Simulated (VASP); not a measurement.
# HfBe2 (P6/mmm) in VASP: a series of runs

Runs on HfBe2. Level: r2SCAN. Tasks: single point.

Program: VASP 6.6.1. These are calculated values, not measurements. Logs are shortened: lines on timing, memory, paths and dates and some standing lists are left out, and cuts for length are marked.

## 1. The cell of the first run

Symmetry: P6/mmm, No. 191, hexagonal system. Conventional cell: a = 3.715 Å, b = 3.715 Å, c = 3.116 Å, α = 90.00°, β = 90.00°, γ = 120.00°. Within 3.5 Å of Hf (site symmetry 6/mmm) lie 12 Be at 2.65 Å and 2 Hf at 3.12 Å. Within 2.8 Å of Be (site symmetry -6m2) lie 3 Be at 2.15 Å and 6 Hf at 2.65 Å.

## 2. Single point, r2SCAN

The input, POSCAR:

```
HfBe2
1.0
    3.7154292833      0.0000000000      0.0000000000
   -1.8577151332      3.2176562636      0.0000000000
    0.0000000000      0.0000000000      3.1162195168
Hf Be
1 2
Direct
    0.0000000000      0.0000000000      0.0000000000
    0.3333333333      0.6666666667      0.5000000000
    0.6666666667      0.3333333333      0.5000000000
```

The input, INCAR.step1:

```
SYSTEM = HfBe2
PREC = Accurate
ENCUT = 520
ISMEAR = 0
SIGMA = 0.3
LREAL = .False.
LASPH = .True.
NELM = 80
NBANDS = 14
GGA = PE
ALGO = Normal
EDIFF = 1E-4
LWAVE = .True.
LCHARG = .False.
```

The input, INCAR.step2:

```
SYSTEM = HfBe2
PREC = Accurate
ENCUT = 520
EDIFF = 1E-6
ISMEAR = 0
SIGMA = 0.3
LREAL = .False.
LASPH = .True.
NELM = 80
ALGO = Normal
ISIF = 2
LWAVE = .False.
LCHARG = .False.
METAGGA = R2SCAN
LMIXTAU = .True.
NBANDS = 14
ISTART = 1
```

The input, KPOINTS:

```
regular mesh
0
Gamma
  7 7 7
  0 0 0
```

Potentials or basis: VASP PAW PBE potentials, release 64 (Hf_pv, Be).

On the command line:

```console
cat potpaw_PBE.64/Hf_pv/POTCAR potpaw_PBE.64/Be/POTCAR > POTCAR
cp INCAR.step1 INCAR
mpirun -np 1 vasp_std > vasp.out
cp INCAR.step2 INCAR
mpirun -np 1 vasp_std > vasp.out
```

OUTCAR:

```text
SYSTEM = HfBe2
   PREC = Accurate
   ENCUT = 520
   EDIFF = 1E-6
   ISMEAR = 0
   LREAL = .False.
   LASPH = .True.
   NELM = 80
   ISIF = 2
   METAGGA = R2SCAN
   ISTART = 1

 ion  position               nearest neighbor table
   1  0.000  0.000  0.000-   3 2.65   3 2.65   2 2.65   2 2.65   3 2.65   3 2.65   2 2.65   2 2.65
                             2 2.65   3 2.65   2 2.65   3 2.65
   2  0.333  0.667  0.500-   3 2.15   3 2.15   3 2.15   1 2.65   1 2.65   1 2.65   1 2.65   1 2.65
                             1 2.65
   3  0.667  0.333  0.500-   2 2.15   2 2.15   2 2.15   1 2.65   1 2.65   1 2.65   1 2.65   1 2.65
                             1 2.65

  LATTYP: Found a hexagonal cell.
 ALAT       =     3.7154292833
 C/A-ratio  =     0.8387239479

  Lattice vectors:

 A1 = (   3.7154292833,   0.0000000000,   0.0000000000)
 A2 = (  -1.8577151332,   3.2176562636,   0.0000000000)
 A3 = (   0.0000000000,   0.0000000000,   3.1162195168)

Analysis of symmetry for initial positions (statically):
=====================================================================
 Subroutine PRICEL returns:
 Original cell was already a primitive cell.

 Routine SETGRP: Setting up the symmetry group for a
 hexagonal supercell.

 Subroutine GETGRP returns: Found 24 space group operations
 (whereof 24 operations were pure point group operations)
 out of a pool of 24 trial point group operations.

The static configuration has the point symmetry D_6h.

Analysis of symmetry for dynamics (positions and initial velocities):
=====================================================================
 Subroutine PRICEL returns:
 Original cell was already a primitive cell.

 Routine SETGRP: Setting up the symmetry group for a
 hexagonal supercell.

 Subroutine GETGRP returns: Found 24 space group operations
 (whereof 24 operations were pure point group operations)
 out of a pool of 24 trial point group operations.

The dynamic configuration has the point symmetry D_6h.

 Subroutine INISYM returns: Found 24 space group operations
 (whereof 24 operations are pure point group operations),
 and found     1 'primitive' translations

----------------------------------------------------------------------------------------

                                     Primitive cell

  volume of cell :      37.2543

  direct lattice vectors                    reciprocal lattice vectors
     3.715429283  0.000000000  0.000000000     0.269147903  0.155392650  0.000000000
    -1.857715133  3.217656264  0.000000000     0.000000000  0.310785217  0.000000000
     0.000000000  0.000000000  3.116219517     0.000000000  0.000000000  0.320901655

  length of vectors
     3.715429283  3.715429632  3.116219517     0.310785246  0.310785217  0.320901655

  position of ions in fractional coordinates (direct lattice)
     0.000000000  0.000000000  0.000000000
     0.333333333  0.666666667  0.500000000
     0.666666667  0.333333333  0.500000000

  ion indices of the primitive-cell ions
   primitive index   ion index
                 1           1
                 2           2
                 3           3

----------------------------------------------------------------------------------------

 KPOINTS: regular mesh

Automatic generation of k-mesh.
 Grid dimensions read from file:
 generate k-points for:    7    7    7

 Generating k-lattice:

  Cartesian coordinates                     Fractional coordinates (reciprocal lattice)
     0.038449700  0.022198950  0.000000000     0.142857143  0.000000000  0.000000000
     0.000000000  0.044397888  0.000000000     0.000000000  0.142857143  0.000000000
     0.000000000  0.000000000  0.045843094     0.000000000  0.000000000  0.142857143

  Length of vectors
     0.044397892  0.044397888  0.045843094

  Shift w.r.t. Gamma in fractional coordinates (k-lattice)
     0.000000000  0.000000000  0.000000000

 Subroutine IBZKPT returns following result:
 ===========================================

 Found     32 irreducible k-points:

 Following reciprocal coordinates:
            Coordinates               Weight
  0.000000  0.000000  0.000000      1.000000
  0.142857  0.000000  0.000000      6.000000
  0.285714  0.000000  0.000000      6.000000
  0.428571  0.000000  0.000000      6.000000
  0.142857  0.142857  0.000000      6.000000
  0.285714  0.142857  0.000000     12.000000
[... 16 lines left out ...]
  0.428571  0.142857  0.285714     12.000000
  0.285714  0.285714  0.285714     12.000000
 [... further k-points ...]
   k-points           NKPTS =     32   k-points in BZ     NKDIM =     32   number of bands    NBANDS=     14
   number of dos      NEDOS =    301   number of ions     NIONS =      3
   total plane-waves  NPLWV =  18816
   dimension x,y,z NGX =    28 NGY =   28 NGZ =   24
   dimension x,y,z NGXF=    56 NGYF=   56 NGZF=   48
   ions per type =               1   2
   NGX,Y,Z   is equivalent  to a cutoff of  12.53, 12.53, 12.80 a.u.
   NGXF,Y,Z  is equivalent  to a cutoff of  25.06, 25.06, 25.61 a.u.
 SYSTEM =  HfBe2
   PREC   = accura    normal or accurate (medium, high low for compatibility)
   ISTART =      1    job   : 0-new  1-cont  2-samecut
   ICHARG =      0    charge: 1-file 2-atom 10-const
   ISPIN  =      1    spin polarized calculation?
   LNONCOLLINEAR =      F non collinear calculations
   LSORBIT =      F    spin-orbit coupling
   LASPH  =      T    aspherical Exc in radial PAW
   ENCUT  =  520.0 eV  38.22 Ry    6.18 a.u.   6.91  6.91  5.79*2*pi/ulx,y,z
   NELM   =     80;   NELMIN=  2; NELMDL=  0     # of ELM steps
   EDIFF  = 0.1E-05   stopping-criterion for ELM
   LREAL  =      F    real-space projection
   EDIFFG = 0.1E-04   stopping-criterion for IOM
   NSW    =      0    number of steps for IOM
   IBRION =     -1    ionic relax: 0-MD 1-quasi-New 2-CG
   NFREE  =      0    steps in history (QN), initial steepest desc. (CG)
   ISIF   =      2    stress and relaxation
   ISYM   =      2    0-nonsym 1-usesym 2-fastsym
   POTIM  = 0.5000    time-step for ionic-motion
   TEBEG  =    0.0;   TEEND  =   0.0 temperature during run
   PSTRESS=    0.0 pullay stress
   NELECT =      14.0000    total number of electrons
   NUPDOWN=      -1.0000    fix difference up-down
   EMIN   =  10.00;   EMAX   =-10.00  energy-range for DOS
   EFERMI =   0.00;   METHOD = LEGACY
   ISMEAR =     0;   SIGMA  =   0.30  broadening in eV -4-tet -1-fermi 0-gaus
   EFERMI_NEDOS =   21; number of points for ismear=-14 and -15
   IALGO  =     38    algorithm
   IMIX   =      4    mixing-type and parameters
     AMIX     =   0.40;   BMIX     =  1.00
     AMIX_MAG =   1.60;   BMIX_MAG =  1.00
  volume/ion in A,a.u.               =      12.42        83.80
  Fermi-wavevector in a.u.,A,eV,Ry     =   1.181386  2.232496 18.989293  1.395674
  Thomas-Fermi vector in A             =   2.317661
   LORBIT       =      0    0 simple, 1 ext, 2 COOP (PROOUT), +10 PAW based schemes
   METAGGA = R2SCAN    functional components
   LHFCALC =     F    Hartree Fock is set to
   AEXX    =    0.0000 exact exchange contribution
   IVDW    =     0    specifies the selected vdW correction
   LEPSILON=     F    determine dielectric tensor
   LRPA    =     F    only Hartree local field effects (RPA)
 non-spin polarized calculation
 Gauss-broadening in eV      SIGMA  =   0.30
  energy-cutoff  :      520.00
  volume of cell :       37.25
 maximum number of plane-waves:      1012
 NGX is ok and might be reduce to    28
   NGX = 13   NGY = 13   NGZ = 11

 number of electron      14.0000002 magnetization

 Free energy of the ion-electron system (eV)
  ---------------------------------------------------
  ext. energy  EPLUGINS =         0.00000000
  ---------------------------------------------------
  free energy    TOTEN  =       -54.41470553 eV

  energy without entropy =      -54.34673546  energy(sigma->0) =      -54.38072050

 E-fermi :   4.7566     XC(G=0): -11.9041

 val. band max:        4.7342054899   @ k =   0.1429   0.1429   0.0000
 cond. band min:       4.8120916606   @ k =   0.2857   0.0000   0.4286
 fundamental gap:      0.0778861706
 Fermi energy:         4.7565842834

 k-point     1 :       0.0000    0.0000    0.0000
  band No.  band energies     occupation
      1     -26.0759      2.00000
      2     -26.0759      2.00000
      3     -25.7561      2.00000
      4      -4.0025      2.00000
      5       3.6642      2.00000
      6       3.6642      2.00000
      7       4.2824      1.97462
      8       9.0298      0.00000
      9       9.9473      0.00000
     10       9.9473      0.00000
     11      10.9733      0.00000
     12      10.9733      0.00000
     13      11.4256      0.00000
     14      14.1672      0.00000

 k-point     2 :       0.1429    0.0000    0.0000
  band No.  band energies     occupation
      1     -26.1054      2.00000
      2     -26.0833      2.00000
      3     -25.7528      2.00000
      4      -3.6619      2.00000
      5       3.0951      2.00000
      6       3.8729      1.99997
      7       4.2884      1.97268
      8       7.9858      0.00000
      9       9.8466      0.00000
     10      10.0398      0.00000
     11      10.3485      0.00000
     12      11.3500      0.00000
     13      12.4550      0.00000
     14      15.1036      0.00000

 k-point     3 :       0.2857    0.0000    0.0000
  band No.  band energies     occupation
      1     -26.1710      2.00000
      2     -26.0998      2.00000
      3     -25.7456      2.00000
      4      -2.7204      2.00000
      5       1.8935      2.00000
      6       4.1436      1.99614
      7       4.3790      1.92495
      8       7.0525      0.00000
      9       9.1212      0.00000
     10       9.4945      0.00000
     11       9.6326      0.00000
     12      12.8702      0.00000
     13      14.7420      0.00000
     14      16.0412      0.00000
[... 324 lines left out ...]
 k-point    23 :       0.4286    0.1429    0.2857
  band No.  band energies     occupation
      1     -26.1773      2.00000
      2     -26.0924      2.00000
      3     -26.0725      2.00000
      4       0.3214      2.00000
      5       0.6465      2.00000
      6       3.0467      2.00000
      7       4.5104      1.75411
      8       4.6099      1.51082
      9       9.2939      0.00000
     10       9.8068      0.00000
     11      11.0417      0.00000
     12      11.8185      0.00000
     13      15.1436      0.00000
     14      16.1592      0.00000

 k-point    24 :       0.2857    0.2857    0.2857
  band No.  band energies     occupation
      1     -26.1577      2.00000
      2     -26.1199      2.00000
      3     -26.0715      2.00000
      4       0.2811      2.00000
      5       1.1734      2.00000
      6       2.4308      2.00000
      7       4.4346      1.87092
      8       4.6469      1.39481
      9       8.7667      0.00000
     10      10.1264      0.00000
     11      11.8080      0.00000
     12      13.1238      0.00000
     13      13.6285      0.00000
     14      15.3218      0.00000

 [... further k-points ...]
[... 5 lines left out ...]
  --------------------------------------------------------------------------------------
  -------------------------------------------------------------------------------------
  Total        1.7177584      1.7177585      1.5937431     -0.0000003      0.0000000     -0.0000000
  in kB       73.8747402     73.8747457     68.5412805     -0.0000113      0.0000000     -0.0000000
  external PRESSURE =      72.0969221 kB  Pullay stress =       0.0000000 kB

 VOLUME and BASIS-vectors are now :
 -----------------------------------------------------------------------------
  energy-cutoff  :      520.00
  volume of cell :       37.25
      direct lattice vectors                 reciprocal lattice vectors
     3.715429283  0.000000000  0.000000000     0.269147903  0.155392650  0.000000000
    -1.857715133  3.217656264  0.000000000     0.000000000  0.310785217  0.000000000
     0.000000000  0.000000000  3.116219517     0.000000000  0.000000000  0.320901655

 POSITION                                       TOTAL-FORCE (eV/Angst)
 -----------------------------------------------------------------------------------
      0.00000      0.00000      0.00000         0.000000      0.000000      0.000000
     -0.00000      2.14510      1.55811        -0.000000      0.000000      0.000000
      1.85771      1.07255      1.55811         0.000000      0.000000      0.000000
 -----------------------------------------------------------------------------------
    total drift:                               -0.000000      0.000000      0.000000

  FREE ENERGIE OF THE ION-ELECTRON SYSTEM (eV)
  ---------------------------------------------------
  free  energy   TOTEN  =       -54.4147055322 eV

  energy  without entropy=      -54.3467354630  energy(sigma->0) =      -54.38072050
```

Wall time 37 s (1 thread of Intel Xeon 6975P-C (Granite Rapids), shared host); peak memory 0.16 GiB.

Results:

```
Free energy            : -54.4147 eV
Pressure               : 7.2 GPa
Band gap on the k mesh : zero (band 7 reaches 6.75 eV, above the bottom of band 8 at 3.89 eV)
```

Levels at points of the mesh, in eV from the Fermi level:
```
           k point  band 3  band 4  band 5  band 6  band 7  band 8  band 9  band 10  band 11  band 12
(0.00, 0.00, 0.00)  -30.51   -8.76   -1.09   -1.09   -0.47    4.27    5.19     5.19     6.22     6.22
```

Caveat: the PAW data sets were made with another functional, which shifts forces and pressure a little; spin-orbit coupling is left out, which moves the levels of the heavy elements.

## 3. Single point, r2SCAN

This run uses another cell than the first one, of 12.81 Å³/atom, 1.032 times its volume.

The input, POSCAR:

```
HfBe2
1.0
    3.7541344572      0.0000000000      0.0000000000
   -1.8770677252      3.2511759287      0.0000000000
    0.0000000000      0.0000000000      3.1486824730
Hf Be
1 2
Direct
    0.0000000000      0.0000000000      0.0000000000
    0.3333333333      0.6666666667      0.5000000000
    0.6666666667      0.3333333333      0.5000000000
```

The input, INCAR.step1:

```
SYSTEM = HfBe2
  ALGO = Normal
  EDIFF = 1E-4
  ENCUT = 520
  GGA = PE
  ISMEAR = 0
  LASPH = .TRUE.
  LCHARG = .FALSE.
  LREAL = .FALSE.
  LWAVE = .TRUE.
  NBANDS = 14
  NELM = 80
  PREC = Accurate
  SIGMA = 0.3
```

The input, INCAR.step2:

```
SYSTEM = HfBe2
  ALGO = Normal
  EDIFF = 1E-7
  ENCUT = 520
  ISIF = 2
  ISMEAR = 0
  ISTART = 1
  LASPH = .TRUE.
  LCHARG = .TRUE.
  LELF = .TRUE.
  LMIXTAU = .TRUE.
  LREAL = .FALSE.
  LVHAR = .TRUE.
  LWAVE = .FALSE.
  METAGGA = R2SCAN
  NBANDS = 14
  NELM = 80
  PREC = Accurate
  SIGMA = 0.3
```

The input, KPOINTS:

```
k-points
0
G
  7 7 7
  0 0 0
```

Potentials or basis: VASP PAW PBE potentials, release 64 (Hf_pv, Be).

On the command line:

```console
cat potpaw_PBE.64/Hf_pv/POTCAR potpaw_PBE.64/Be/POTCAR > POTCAR
cp INCAR.step1 INCAR
mpirun -np 1 vasp_std > vasp.out
cp INCAR.step2 INCAR
mpirun -np 1 vasp_std > vasp.out
```

Run time: 39 s. Hardware: 1 thread of Intel Xeon 6975P-C (Granite Rapids), shared host; peak memory 0.16 GiB.

The run converged. Its results:

```
Free energy            : -54.4503 eV
Pressure               : 2.5 GPa
Band gap on the k mesh : zero (band 7 reaches 6.52 eV, above the bottom of band 8 at 3.69 eV)
```

Stress tensor (GPa, compression positive):
```
2.77 0.00 0.00
0.00 2.77 0.00
0.00 0.00 2.07
```

Levels at points of the mesh, in eV from the Fermi level:
| k point | band 3 | band 4 | band 5 | band 6 | band 7 | band 8 | band 9 | band 10 | band 11 | band 12 |
| --- | --- | --- | --- | --- | --- | --- | --- | --- | --- | --- |
| (0.00, 0.00, 0.00) | -30.67 | -8.67 | -1.05 | -1.05 | -0.44 | 4.16 | 5.01 | 5.01 | 6.03 | 6.03 |

Caveat: the PAW data sets were made with another functional, which shifts forces and pressure a little; spin-orbit coupling is left out, which moves the levels of the heavy elements.

(Part 1 of 2 ends here.)
